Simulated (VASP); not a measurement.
Pb, 1 atom in the cell. Symmetry: Fm-3m, No. 225, cubic system. The conventional cell has a = 4.950 Å, b = 4.950 Å, c = 4.950 Å, α = 90.00°, β = 90.00°, γ = 90.00°. Pb (site symmetry m-3m) has 12 Pb at 3.50 Å as nearest neighbours. 

```yaml
Program: VASP 6.6.1
Task: phonons
Functional: PBEsol
Potentials_or_basis: VASP PAW PBE potentials, release 64 (Pb_d)
Cutoff: 520 eV
k_mesh: 20 × 20 × 20
Occupations: methfessel-paxton, width 0.2 eV
Spin: no spin polarisation
Dipole_correction: no
Further_INCAR_settings: ALGO = Normal; EDIFF = 1e-08; IBRION = 8; NSW = 1
```

Potentials or basis: VASP PAW PBE potentials, release 64 (Pb_d).

Run with:

```bash
$ cat potpaw_PBE.64/Pb_d/POTCAR > POTCAR
$ mpirun -np 1 vasp_std > vasp.out
```

Hardware: 1 thread of Intel(R) Xeon(R) 6975P-C (Granite Rapids), with other jobs on the host.

Problem. How long does it take, and how much memory?

Solution. Run time: 3 min on 1 thread of Intel(R) Xeon(R) 6975P-C (Granite Rapids), with other jobs on the host, peak memory 0.54 GiB. Counts: scf iterations 27, k points 256.
